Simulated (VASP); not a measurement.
# MoRh (P-6m2) in VASP: relaxation of cell and atoms with r2SCAN

Aim: the relaxation of cell and atoms of MoRh with r2SCAN.

Everything below comes from runs of VASP 6.6.1. Logs are shortened: lines on timing, memory, paths and dates and some standing lists are left out, and cuts for length are marked.

## 1. The cell of the first run

Symmetry: P-6m2, No. 187, hexagonal system. Conventional cell: a = 2.757 Å, b = 2.757 Å, c = 4.413 Å, α = 90.00°, β = 90.00°, γ = 120.00°. Within 3.6 Å of Mo (site symmetry -6m2) lie 6 Rh at 2.72 Å and 6 Mo at 2.76 Å. Rh (site symmetry -6m2) has 6 Mo at 2.72 Å and 6 Rh at 2.76 Å within 3.6 Å.

## 2. Relaxation of cell and atoms, r2SCAN

Input file POSCAR:

```
MoRh
1.0
    2.7567585942      0.0000000000      0.0000000000
   -1.3783792971      2.3874229747      0.0000000000
    0.0000000000      0.0000000000      4.4127445124
Mo Rh
1 1
Direct
    0.0000000000      0.0000000000      0.5000000000
    0.3333333333      0.6666666667      0.0000000000
```

Input file INCAR.step1:

```
ALGO = Normal ; EDIFF = 1E-4
ENCUT = 600 ; GGA = PE
ISMEAR = 0 ; LASPH = True
LCHARG = False ; LREAL = False
LWAVE = True ; NELM = 80
PREC = Accurate ; SIGMA = 0.1
```

Input file INCAR.step2:

```
ALGO = Normal ; EDIFF = 1E-6
EDIFFG = -0.005 ; ENCUT = 600
IBRION = 2 ; ISIF = 3
ISMEAR = 0 ; ISTART = 1
LASPH = True ; LCHARG = False
LMIXTAU = True ; LREAL = False
LWAVE = False ; METAGGA = R2SCAN
NELM = 80 ; NSW = 100
PREC = Accurate ; SIGMA = 0.1
```

Input file KPOINTS:

```
k-points
0
Gamma
  18 18 10
```

Potentials or basis: VASP PAW PBE potentials, release 64 (Mo_sv, Rh_pv).

Run with:

```console
$ cat potpaw_PBE.64/Mo_sv/POTCAR potpaw_PBE.64/Rh_pv/POTCAR > POTCAR
$ cp INCAR.step1 INCAR
$ mpirun -np 1 vasp_std > vasp.out
$ cp INCAR.step2 INCAR
$ mpirun -np 1 vasp_std > vasp.out
```

OUTCAR:

```text
EDIFF = 1E-6
   EDIFFG = -0.005
   ENCUT = 600
   IBRION = 2
   ISIF = 3
   ISMEAR = 0
   ISTART = 1
   LASPH = True
   LREAL = False
   METAGGA = R2SCAN
   NELM = 80
   NSW = 100
   PREC = Accurate

 ion  position               nearest neighbor table
   1  0.000  0.000  0.500-   2 2.72   2 2.72   2 2.72   2 2.72   2 2.72   2 2.72
   2  0.333  0.667  0.000-   1 2.72   1 2.72   1 2.72   1 2.72   1 2.72   1 2.72

  LATTYP: Found a hexagonal cell.
 ALAT       =     2.7567585942
 C/A-ratio  =     1.6007003739

  Lattice vectors:

 A1 = (   2.7567585942,   0.0000000000,   0.0000000000)
 A2 = (  -1.3783792971,   2.3874229747,   0.0000000000)
 A3 = (   0.0000000000,   0.0000000000,   4.4127445124)

Analysis of symmetry for initial positions (statically):
=====================================================================
 Subroutine PRICEL returns:
 Original cell was already a primitive cell.

 Routine SETGRP: Setting up the symmetry group for a
 hexagonal supercell.

 Subroutine GETGRP returns: Found 12 space group operations
 (whereof 12 operations were pure point group operations)
 out of a pool of 24 trial point group operations.

The static configuration has the point symmetry D_3h.

Analysis of symmetry for dynamics (positions and initial velocities):
=====================================================================
 Subroutine PRICEL returns:
 Original cell was already a primitive cell.

 Routine SETGRP: Setting up the symmetry group for a
 hexagonal supercell.

 Subroutine GETGRP returns: Found 12 space group operations
 (whereof 12 operations were pure point group operations)
 out of a pool of 24 trial point group operations.

The dynamic configuration has the point symmetry D_3h.

 Subroutine INISYM returns: Found 12 space group operations
 (whereof 12 operations are pure point group operations),
 and found     1 'primitive' translations

----------------------------------------------------------------------------------------

                                     Primitive cell

  volume of cell :      29.0427

  direct lattice vectors                    reciprocal lattice vectors
     2.756758594  0.000000000  0.000000000     0.362744856  0.209430840  0.000000000
    -1.378379297  2.387422975  0.000000000     0.000000000  0.418861681  0.000000000
     0.000000000  0.000000000  4.412744512     0.000000000  0.000000000  0.226616338

  length of vectors
     2.756758594  2.756758594  4.412744512     0.418861681  0.418861681  0.226616338

  position of ions in fractional coordinates (direct lattice)
     0.000000000  0.000000000  0.500000000
     0.333333333  0.666666667  0.000000000

  ion indices of the primitive-cell ions
   primitive index   ion index
                 1           1
                 2           2

----------------------------------------------------------------------------------------

 KPOINTS: k-points

Automatic generation of k-mesh.
 Grid dimensions read from file:
 generate k-points for:   18   18   10

 Generating k-lattice:

  Cartesian coordinates                     Fractional coordinates (reciprocal lattice)
     0.020152492  0.011635047  0.000000000     0.055555556 -0.000000000  0.000000000
     0.000000000  0.023270093  0.000000000     0.000000000  0.055555556  0.000000000
     0.000000000  0.000000000  0.022661634     0.000000000  0.000000000  0.100000000

  Length of vectors
     0.023270093  0.023270093  0.022661634

  Shift w.r.t. Gamma in fractional coordinates (k-lattice)
     0.000000000  0.000000000  0.000000000

 Subroutine IBZKPT returns following result:
 ===========================================

 Found    222 irreducible k-points:

 Following reciprocal coordinates:
            Coordinates               Weight
  0.000000  0.000000  0.000000      1.000000
  0.055556  0.000000  0.000000      6.000000
  0.111111  0.000000  0.000000      6.000000
  0.166667  0.000000  0.000000      6.000000
  0.222222  0.000000  0.000000      6.000000
  0.277778  0.000000  0.000000      6.000000
[... 16 lines left out ...]
  0.333333  0.111111  0.000000     12.000000
  0.388889  0.111111  0.000000     12.000000
 [... further k-points ...]
   k-points           NKPTS =    222   k-points in BZ     NKDIM =    222   number of bands    NBANDS=     18
   number of dos      NEDOS =    301   number of ions     NIONS =      2
   total plane-waves  NPLWV =  20736
   dimension x,y,z NGX =    24 NGY =   24 NGZ =   36
   dimension x,y,z NGXF=    48 NGYF=   48 NGZF=   72
   ions per type =               1   1
   NGX,Y,Z   is equivalent  to a cutoff of  14.47, 14.47, 13.56 a.u.
   NGXF,Y,Z  is equivalent  to a cutoff of  28.95, 28.95, 27.13 a.u.
 SYSTEM =  unknown system
   PREC   = accura    normal or accurate (medium, high low for compatibility)
   ISTART =      1    job   : 0-new  1-cont  2-samecut
   ICHARG =      0    charge: 1-file 2-atom 10-const
   ISPIN  =      1    spin polarized calculation?
   LNONCOLLINEAR =      F non collinear calculations
   LSORBIT =      F    spin-orbit coupling
   LASPH  =      T    aspherical Exc in radial PAW
   ENCUT  =  600.0 eV  44.10 Ry    6.64 a.u.   5.51  5.51  8.81*2*pi/ulx,y,z
   NELM   =     80;   NELMIN=  2; NELMDL=  0     # of ELM steps
   EDIFF  = 0.1E-05   stopping-criterion for ELM
   LREAL  =      F    real-space projection
   EDIFFG = -.5E-02   stopping-criterion for IOM
   NSW    =    100    number of steps for IOM
   IBRION =      2    ionic relax: 0-MD 1-quasi-New 2-CG
   NFREE  =      1    steps in history (QN), initial steepest desc. (CG)
   ISIF   =      3    stress and relaxation
   ISYM   =      2    0-nonsym 1-usesym 2-fastsym
   POTIM  = 0.5000    time-step for ionic-motion
   TEBEG  =    0.0;   TEEND  =   0.0 temperature during run
   PSTRESS=    0.0 pullay stress
   NELECT =      29.0000    total number of electrons
   NUPDOWN=      -1.0000    fix difference up-down
   EMIN   =  10.00;   EMAX   =-10.00  energy-range for DOS
   EFERMI =   0.00;   METHOD = LEGACY
   ISMEAR =     0;   SIGMA  =   0.10  broadening in eV -4-tet -1-fermi 0-gaus
   EFERMI_NEDOS =   21; number of points for ismear=-14 and -15
   IALGO  =     38    algorithm
   IMIX   =      4    mixing-type and parameters
     AMIX     =   0.40;   BMIX     =  1.00
     AMIX_MAG =   1.60;   BMIX_MAG =  1.00
  volume/ion in A,a.u.               =      14.52        97.99
  Fermi-wavevector in a.u.,A,eV,Ry     =   1.636296  3.092151 36.429117  2.677465
  Thomas-Fermi vector in A             =   2.727626
   LORBIT       =      0    0 simple, 1 ext, 2 COOP (PROOUT), +10 PAW based schemes
   METAGGA = R2SCAN    functional components
   LHFCALC =     F    Hartree Fock is set to
   AEXX    =    0.0000 exact exchange contribution
   IVDW    =     0    specifies the selected vdW correction
   LEPSILON=     F    determine dielectric tensor
   LRPA    =     F    only Hartree local field effects (RPA)
 conjugate gradient relaxation of ions
 non-spin polarized calculation
 Gauss-broadening in eV      SIGMA  =   0.10
  energy-cutoff  :      600.00
  volume of cell :       29.04
 maximum number of plane-waves:       996
 NGX is ok and might be reduce to    24
   NGX = 11   NGY = 11   NGZ = 17

--------------------------------------- Ionic step        1  -------------------------------------------

 number of electron      29.0000000 magnetization

 Free energy of the ion-electron system (eV)
  ---------------------------------------------------
  ext. energy  EPLUGINS =         0.00000000
  ---------------------------------------------------
  free energy    TOTEN  =       -50.38387598 eV

  energy without entropy =      -50.37258533  energy(sigma->0) =      -50.37823065

------------------------ aborting loop because EDIFF is reached ----------------------------------------

  FORCE on cell =-STRESS in cart. coord.  units (eV):
  Direction    XX          YY          ZZ          XY          YZ          ZX
  --------------------------------------------------------------------------------------
  -------------------------------------------------------------------------------------
  Total        0.2728498      0.2728498      0.1670301      0.0000000      0.0000000     -0.0000000
  in kB       15.0521056     15.0521056      9.2144292      0.0000000      0.0000000     -0.0000000
  external PRESSURE =      13.1062135 kB  Pullay stress =       0.0000000 kB
[... 93 lines left out ...]
  energy  without entropy=      -50.3731401073  energy(sigma->0) =      -50.37879838

--------------------------------------- Ionic step        4  -------------------------------------------

 number of electron      29.0000001 magnetization

 Free energy of the ion-electron system (eV)
  ---------------------------------------------------
  ext. energy  EPLUGINS =         0.00000000
  ---------------------------------------------------
  free energy    TOTEN  =       -50.38449671 eV

  energy without entropy =      -50.37331160  energy(sigma->0) =      -50.37890416

 E-fermi :  12.1582     XC(G=0): -14.9553

 val. band max:       12.1539227585   @ k =   0.2222   0.1667   0.2000
 cond. band min:      12.1622551598   @ k =   0.2222   0.1667   0.1000
 fundamental gap:      0.0083324012
 Fermi energy:        12.1582185800

 k-point     1 :       0.0000    0.0000    0.0000
  band No.  band energies     occupation
      1     -50.7672      2.00000
      2     -36.0471      2.00000
      3     -35.6463      2.00000
      4     -35.6463      2.00000
      5     -24.1717      2.00000
      6     -23.3655      2.00000
[... 10 lines left out ...]
     17      13.5316      0.00000
     18      14.8788      0.00000
[... 466 lines left out ...]
      2     -36.0748      2.00000
      3     -35.9676      2.00000
      4     -35.7879      2.00000
      5     -24.6012      2.00000
      6     -24.0056      2.00000
[... 10 lines left out ...]
     17      14.8517      0.00000
     18      17.1778      0.00000

 [... further k-points ...]

------------------------ aborting loop because EDIFF is reached ----------------------------------------

  FORCE on cell =-STRESS in cart. coord.  units (eV):
  Direction    XX          YY          ZZ          XY          YZ          ZX
  --------------------------------------------------------------------------------------
  -------------------------------------------------------------------------------------
  Total       -0.0020247     -0.0020247      0.0015039      0.0000000      0.0000000      0.0000000
  in kB       -0.1111764     -0.1111764      0.0825798      0.0000000      0.0000000      0.0000000
  external PRESSURE =      -0.0465910 kB  Pullay stress =       0.0000000 kB
[... 17 lines left out ...]
  FREE ENERGIE OF THE ION-ELECTRON SYSTEM (eV)
  ---------------------------------------------------
  free  energy   TOTEN  =       -50.3844967136 eV

  energy  without entropy=      -50.3733116019  energy(sigma->0) =      -50.37890416

 reached required accuracy - stopping structural energy minimisation
```

It took 48 min on 1 thread of AMD EPYC 7R43 (Zen 3), shared host; peak memory 0.25 GiB.

What came out:

* Free energy: -50.3845 eV
* Relaxed volume: 14.59 Å³/atom
* Relaxed cell: a = 2.763 Å, b = 2.763 Å, c = 4.412 Å, α = 90.00°, β = 90.00°, γ = 120.00°
* Space group after relaxing (to 0.1 Å): P-6m2 (No. 187)
* Energy gained by relaxing: 0.3 meV/atom
* Ionic steps: 4
* Pressure after relaxing: 0.0 GPa
* Band gap on the k mesh: zero (an odd number of electrons rules out a gap without spin polarisation)

The path:
| step | energy change (eV) | largest force (eV/Å) | pressure (GPa) | volume (Å³) |
| --- | --- | --- | --- | --- |
| 1 | 0.0000 | 0.0000 | 1.31 | 29.04 |
| 2 | 0.0033 | 0.0000 | -3.40 | 29.54 |
| 3 | -0.0006 | 0.0000 | -0.04 | 29.18 |
| 4 | -0.0006 | 0.0000 | 0.00 | 29.18 |

Final structure:
```
Mo Rh
1.0
     2.76325    0.00000    0.00000
    -1.38163    2.39305    0.00000
     0.00000    0.00000    4.41248
Mo Rh
1 1
Direct
  0.00000 0.00000 0.50000
  0.33333 0.66667 0.00000
```

Levels at points of the mesh, in eV from the Fermi level:
```csv
k point,band 13,band 14,band 15,band 16,band 17,band 18
"(0.00, 0.00, 0.00)",-1.50,-1.50,-0.57,-0.57,1.37,2.72
"(0.50, 0.00, 0.00)",-1.64,-0.83,0.46,2.98,4.21,4.52
"(0.00, 0.00, 0.50)",-2.06,-2.06,-1.69,0.52,0.52,2.63
"(0.50, 0.00, 0.50)",0.10,0.33,1.13,1.73,3.25,4.39
```

Caveat: the PAW data sets were made with another functional, which shifts forces and pressure a little.
